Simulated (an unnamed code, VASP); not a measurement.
# CoCuAs2: VASP beside the unnamed code, part 2 of 2

Wanted: the spread between two codes on one cell, functional and k mesh. The cell is invented: As first built, before any earlier steps moved the atoms: it takes the CoNiAs2 structure with some of its atoms replaced by other elements, volume scaled by an estimate. It may not be a known or stable phase. The cell comes out of the VASP series on this material, whose earlier steps may have relaxed, scaled or displaced it; both programs get it as it stands.

VASP 6.6.1 and the unnamed code.

So far: The starting structure; VASP: zone-centre phonons, PBE, DFT+U.

### Step 3. The unnamed code: zone-centre phonons, PBE, DFT+U

Level of this step: the unnamed code beside VASP: Kohn-Sham DFT, plane waves, PBE, DFT+U (unnamed code).

The unnamed code runs on its default PAW (the set named soft_2) files.

The same cell, functional, mesh and smearing now go to the unnamed code, which takes its cutoff from its data sets.

Input file input.yaml:

```yaml
crystal:
  lattice:
    - [3.7784642109, 0.0, 0.0]
    - [-1.8892321054, 3.2722461159, 0.0]
    - [0.0, 0.0, 5.0028693376]
  atoms:
    - { symbol: As, position: [0.66666667, 0.33333333, 0.2864389183], spin: 0.086 }
    - { symbol: As, position: [0.33333333, 0.66666667, 0.7135610817], spin: 0.086 }
    - { symbol: Cu, position: [0.0, 0.0, 0.0], spin: 0.004 }
    - { symbol: Co, position: [0.0, 0.0, 0.5], spin: -1.281 }
hamiltonian:
  xc: pbe
  pseudopotentials: { kind: paw }
  hubbard:
    sites:
      - { species: Cu, l: d, u_eff: 5.0 }
      - { species: Co, l: d, u_eff: 4.5 }
magnetization:
  spin_polarized: true
kpoints:
  mp_grid: { grid: [12, 12, 8] }
scf:
  occupations: { method: methfessel_paxton, width: 0.2 }
phonons:
  method: dfpt
  qpoints: [[0, 0, 0]]
```

On the command line:

```console
$ dft run input.yaml --threads 4 --pin off --max-ram 9216MiB --backend cpu --events-out ev --progress --plain --runs-dir out
```

Numbers of over 12 decimals in the logs are rounded to 6 here.

Output:

```text
As: projections on atomic orbitals take those of the free atom [Ar] 3d10 4s2 4p3, of charge +0.00 (hamiltonian.pseudopotentials.projection_atoms); the dataset's partial waves leave at most 1.7e-6 of an orbital's norm unspanned inside its sphere
Cu: projections on atomic orbitals take those of the free atom [Ne] 3s2 3p6 3d10 4s1, of charge +0.00 (hamiltonian.pseudopotentials.projection_atoms); the dataset's partial waves leave at most 2.0e-6 of an orbital's norm unspanned inside its sphere
Co: projections on atomic orbitals take those of the free atom [Ne] 3s2 3p6 3d7 4s2, of charge +0.00 (hamiltonian.pseudopotentials.projection_atoms); the dataset's partial waves leave at most 1.4e-6 of an orbital's norm unspanned inside its sphere
Engine: dft, aarch64-unknown-linux-gnu
Pseudopotentials: kind: paw
Pseudopotential: As, paw, valence charge 15, recommended cutoff 420 eV (normal), As.paw
Pseudopotential: Cu, paw, valence charge 19, recommended cutoff 420 eV (normal), Cu.paw
Pseudopotential: Co, paw, valence charge 17, recommended cutoff 420 eV (normal), Co.paw
Functional definition: PBE
  parameter kappa = 0.804
  parameter beta = 0.066725
  exchange = pbe_x(kappa = kappa, mu = beta*pi^2/3)
  correlation = pbe_c(beta = beta)
Crystal: 4 atoms, lattice volume = 61.856 Å³
Basis set: ecut = 420 eV, 1229 PW (Γ), exchange–correlation on 54×54×72 points (8 copies of the dense FFT grid, shifted against one another)
Bands: 41, of which v1, the nominal top of the filled ones, is band 33 counted from 1 (32 counted from 0)
Symmetry: 12 space group operations
Space group: P-3m1 (ITA 164), of the structure as read, at distance tolerance 4.0e-5 Å
Magnetic group: BNS 164.85 (UNI 1315), of the structure as read, at distance tolerance 4.0e-5 Å
k-points: 131 of 1152
Non-local potential: As, projectors of the file, l = 0: 2, l = 1: 2, l = 2: 3, l = 3: 1
Non-local potential: Cu, projectors of the file, l = 0: 3, l = 1: 2, l = 2: 3, l = 3: 1
Non-local potential: Co, projectors of the file, l = 0: 3, l = 1: 2, l = 2: 3, l = 3: 1
PAW form: soft (Blöchl's): semilocal exchange-correlation on the pseudo side does not see the compensation charge
PAW one-centre angular grid: As, 590 points (default); XC on 64 Gauss nodes
PAW one-centre angular grid: Cu, 590 points (default); XC on 64 Gauss nodes
PAW one-centre angular grid: Co, 590 points (default); XC on 64 Gauss nodes
Initial density: superposition of atomic densities (chi_scale 0.1, normalization cell)
Starting moments: Σ|m| = 1.457 μB on 4 of 4 sites
Initial wavefunctions: pseudopotential atomic-orbital guess
Functional: x = pbe(κ = 0.804, μ = 0.219515), c = pbe(β = 0.066725)
SCF 1 converged in 44 iterations: F = -21460.353293 eV  dr2 = 2.77e-8
  greatest PAW one-centre occupation: 1.002 electrons in one spin orbital (limit 2), on the Co atom at site 3 (counted from 0), in its partial waves of l = 1
k-points: 320 of 1152 (irreducible under 2 space group operations, time reversal used)
Initial density: read from a saved state, or passed on in memory by an earlier SCF of this step, an earlier step, the calling program or the single point that the run made first
Stability of the state it starts from, as read at its close in the collinear treatment: not read, because cold or Methfessel-Paxton smearing, or corrected tetrahedra, fill the levels in a way that the test cannot read (fill_not_monotonic); its run was given moments
Starting moments: Σ|m| = 1.457 μB on 4 of 4 sites; this step starts from the density that it was given
iter 1 solved again at ethr=5.37e-8 eV; its pass at ethr=3.10e-3 eV (dr2=3.55e-5 eV) is discarded
SCF iter   1: F=—  HF=-21460.353294 eV  |F-HF|=—  |Δ(HF+E_count)|=         —  Δρ=4.66e-6 (↑4.66e-6 ↓3.58e-6)  dr2=2.94e-8  dr2_m=2.31e-10  M=-0.854 μB ∫|m|=1.637 μB  β_m=0.30  ethr=5.37e-8  ⟨swp⟩=3.4  Hψ=163483  notcnv=0
preconditioner: auto → Kerker (q_TF=auto, 2.758 Å⁻¹)  [metal: Δε(μ)=0.008 eV  Ē_g=9.904 eV  σ=0.200 eV  W_gap=0.04  n_scr=22 (ndim 8)  ℏωp=25.9 eV  f_vac=0.018  D(μ)=1.78/eV (n_scr^D=8)]
spin=Collinear: Kerker preconditioning applied to the charge; magnetization (m = ρ↑ − ρ↓) channel mixes plain (no charge-response kernel on spin).
SCF iter   2: F=—  HF=-21460.353293 eV  |F-HF|=—  |Δ(HF+E_count)|=   1.38e-6  S|Δr|=    0.00e0  Δρ=1.29e-6 (↑8.15e-7 ↓1.29e-6)  dr2=1.81e-9  dr2_m=1.36e-10  M=-0.854 μB ∫|m|=1.637 μB  β_m=0.28  ethr=4.45e-11  ⟨swp⟩=2.4  Hψ=48038  notcnv=0
SCF iter   3: F=—  HF=-21460.353293 eV  |F-HF|=—  |Δ(HF+E_count)|=  8.37e-11  S|Δr|=    0.00e0  Δρ=7.24e-7 (↑7.24e-7 ↓4.26e-7)  dr2=6.57e-10  dr2_m=1.08e-10  M=-0.854 μB ∫|m|=1.637 μB  β_m=0.64  ethr=2.75e-12  ⟨swp⟩=2.0  Hψ=30639  notcnv=0
SCF iter   4: F=—  HF=-21460.353293 eV  |F-HF|=—  |Δ(HF+E_count)|=  4.07e-10  S|Δr|=    0.00e0  Δρ=4.80e-7 (↑4.80e-7 ↓4.12e-7)  dr2=2.67e-10  dr2_m=1.99e-11  M=-0.854 μB ∫|m|=1.637 μB  β_m=0.61  ethr=1.00e-12  ⟨swp⟩=2.0  Hψ=35088  notcnv=0
SCF iter   5: F=—  HF=-21460.353293 eV  |F-HF|=—  |Δ(HF+E_count)|=  5.82e-11  S|Δr|=    0.00e0  Δρ=3.78e-7 (↑3.78e-7 ↓2.81e-7)  dr2=1.45e-10  dr2_m=9.68e-12  M=-0.854 μB ∫|m|=1.637 μB  β_m=0.60  ethr=1.00e-12  ⟨swp⟩=2.0  Hψ=33823  notcnv=0
SCF iter   6: F=—  HF=-21460.353293 eV  |F-HF|=—  |Δ(HF+E_count)|=  3.27e-11  S|Δr|=    0.00e0  Δρ=2.42e-7 (↑2.42e-7 ↓1.04e-7)  dr2=3.06e-11  dr2_m=6.43e-12  M=-0.854 μB ∫|m|=1.637 μB  β_m=0.77  ethr=1.00e-12  ⟨swp⟩=2.0  Hψ=29616  notcnv=0
SCF iter   7: F=—  HF=-21460.353293 eV  |F-HF|=—  |Δ(HF+E_count)|=  1.82e-11  S|Δr|=    0.00e0  Δρ=1.61e-7 (↑1.61e-7 ↓8.89e-8)  dr2=2.76e-11  dr2_m=1.88e-12  M=-0.854 μB ∫|m|=1.637 μB  β_m=0.84  ethr=1.00e-12  ⟨swp⟩=5.0  Hψ=110824  notcnv=0
SCF iter   8: F=-21460.353293 eV  HF=-21460.353293 eV  |F-HF|=7.28e-12  |Δ(HF+E_count)|=  7.28e-12  S|Δr|=    0.00e0  Δρ=3.56e-8 (↑3.56e-8 ↓2.88e-8)  dr2=1.72e-12  dr2_m=1.98e-13  M=-0.854 μB ∫|m|=1.637 μB  ethr=1.00e-12  ⟨swp⟩=4.1  Hψ=114377  notcnv=0
SCF 2 converged in 8 iterations: F = -21460.353293 eV  dr2 = 1.72e-12
this state was not tested for a lower state beside it, because cold or Methfessel-Paxton smearing, or corrected tetrahedra, fill the levels in a way that the test cannot read (fill_not_monotonic; see scf.lower_state_search)
DFPT response loops at Γ: preconditioner auto → Kerker (q_TF=auto, 2.758 Å⁻¹) (partly filled bands, converged f_vac=0.018); β = 1.00, the filter's whole step (`scf.mixing.beta` (0.30) is not read by the response loops under this deck's `scf.mixing.preconditioner`; to damp them name `kerker` or `kerker_dos`, under which they read `scf.mixing.beta`, and type it under 1.00, their step now; both keys bind the ground state too); Broyden in place of MSR1
SCF converged after 8 iterations
Magnetization: -0.8542 μB (32.5729 up, 33.4271 down)
Absolute magnetization: 1.6466 μB (∫|ρ↑−ρ↓|, with the PAW one-centre terms)
Spin contamination: 0.3329 ħ² per cell (⟨S²⟩ above its minimum at these occupations)
Per-site moments (μB) at R_I (Å): [(0.086710, 1.001997), (0.086710, 1.001997), (0.016784, 1.031842), (-1.195131, 1.001997)]
Free energy (F): -21460.353293 eV
Harris-Foulkes:  -21460.353293 eV  (|F-HF|=7.28e-12)
Internal energy: -21460.351923 eV  (E = F + TS)
E sigma→0 (E₀):  -21460.352950 eV
Entropy (-TS):   -0.001370 eV (-0.342 meV/atom)
Fermi energy:    13.650039 eV
--- Per-component energies (eV) ---
  E_band       = -1120.543489
  E_kinetic    = 962.610783
  E_local      = -11102.805979  (includes V_loc(G=0)·N_el)
  E_nonlocal   = -478.531199
  E_hartree    = 5257.339470
  E_xc         = -406.162498
  E_vxc        = -478.292462  (∫ρ·V_xc dr)
  E_hubbard    = 2.682983  (on-site DFT+U / exact-exchange correction)
  E_vhub       = -36.992000  (the Hubbard potential's part of the band-sum identity)
  E_paw        = -6862.413880  (= ΣΔE_a)
  E_vpaw       = -501.211832  (= ΣTr[D̂ρ^β])
  E_aug_tail   = 0.000336  (compensation charges beyond the density's cutoff)
  E_ewald      = -8833.071940
  E_smearing   = -0.001370  (= −TS)
  E_closure    = -0.000000  (closes the sum)
  Σ components = -21460.353293   (vs F -21460.353293, Δ=0.00e0)
--- Band table (eV; the first three rows and the last of 640) ---
  k-point 0 ↑: bands = [... 29 lower, 13.0430, 13.1842, 14.0949, 14.0949, 15.7815, 17.2927, 17.2927, 18.0882, ... 4 higher]
  k-point 1 ↑: bands = [... 29 lower, 12.8901, 13.0719, 14.2761, 14.2761, 15.5803, 17.3132, 17.3132, 17.8788, ... 4 higher]
  k-point 2 ↑: bands = [... 29 lower, 12.6263, 12.8282, 14.6103, 14.6103, 14.9071, 17.3703, 17.3703, 18.0864, ... 4 higher]
  k-point 319 ↓: bands = [... 29 lower, 10.5328, 10.7340, 11.3703, 11.8293, 11.9922, 16.5486, 16.6799, 19.9518, ... 4 higher]
Occupation matrices written to <dir>
--- Phonons (Γ-DFPT): 6 representative perturbations + reference, on 320 of 1152 k-points (Σ response iterations 56) ---
  k mesh reduced under 2 symmetry operations, with k and −k counted as one. Each operation leaves every solved perturbation unchanged. A smaller set is not considered because the run has a Hubbard term
  ASR residual: 1.026e-4 → 0.000e0 eV/Å²; symmetrization residual: 3.328e-5 eV/Å²
  ASR residual per site (eV/Å²): 1.45e-5 1.45e-5 1.03e-4 3.69e-5
  Γ frequencies (cm⁻¹): 0.00 0.00 0.00 96.00 96.00 101.54 101.54 134.69 136.39 253.02 253.02 258.44
  non-analytic LO–TO correction: not included (Born effective charges unavailable; polar crystals: no LO–TO splitting at Γ)
--- Phonons (arbitrary-q DFPT): 1 explicit q-point ---
  q = [0, 0, 0] (of the zone-centre solve; hermiticity 7.65e-6, symmetrization 9.21e-7): 0.00 0.00 0.00 96.00 96.00 101.54 101.54 134.69 136.39 253.02 253.02 258.44
  sum rule: each row above includes the acoustic sum rule's correction from the zone centre's row sums; it moved no ω² by more than (0.66 cm⁻¹)²
```

Run time: 11 min. Hardware: 4 threads of Arm Neoverse V2, shared host; peak memory 4 GiB.

Reading the cycles: dr2 is the Hartree energy of the density residual (eV), the measure of convergence; HF is the Harris–Foulkes estimate of the energy, which meets the free energy F at convergence.

### Step 4. Side by side

Known differences besides the PAW data sets themselves: U acts on the PAW sphere in VASP and on atomic orbitals in the unnamed code, so only states and trends compare; the data sets hold 66 valence electrons in the unnamed code (default PAW (the set named soft_2) files) and 30 in VASP; the cutoff is 420 eV in the unnamed code and 400 eV in VASP; VASP uses finite displacements, the unnamed code perturbation theory. Total energies have different zeros and are not compared.

The two programs side by side:

```tsv
quantity	unnamed code	VASP	difference
mode 4 to 5 (cm⁻¹)	96.0	76.2	+26.03 %
mode 6 to 7 (cm⁻¹)	101.5	97.6	+4.05 %
mode 8 (cm⁻¹)	134.7	125.8	+7.03 %
mode 9 (cm⁻¹)	136.4	132.4	+3.02 %
mode 10 to 11 (cm⁻¹)	253.0	243.5	+3.93 %
mode 12 (cm⁻¹)	258.4	249.4	+3.63 %
```

### Step 5. Summary of results

| Quantity | Value |
| --- | --- |
| difference in mode 4 to 5 (zone-centre phonons, PBE, DFT+U) | 26 % |

**Reading.** The difference in mode 4 to 5 is 26 % (zone-centre phonons, PBE, DFT+U), beyond the 3 % picked in this series as the mark of a large difference. How closely two codes agree says nothing of how well the functional describes the real material.

[Lines on the potential files, build, host, timing and source positions are cut from VASP's logs without a mark.]

[Logs are printed without paths, hosts, clocks, repeated set-up lines and the standing remarks that a program may print on its own settings, such as how far it seeks lower states.]

[Hosts, paths, dates, database ids (printed as entryN), source tags and the programs' standing remarks are cut or masked in the printed files.]
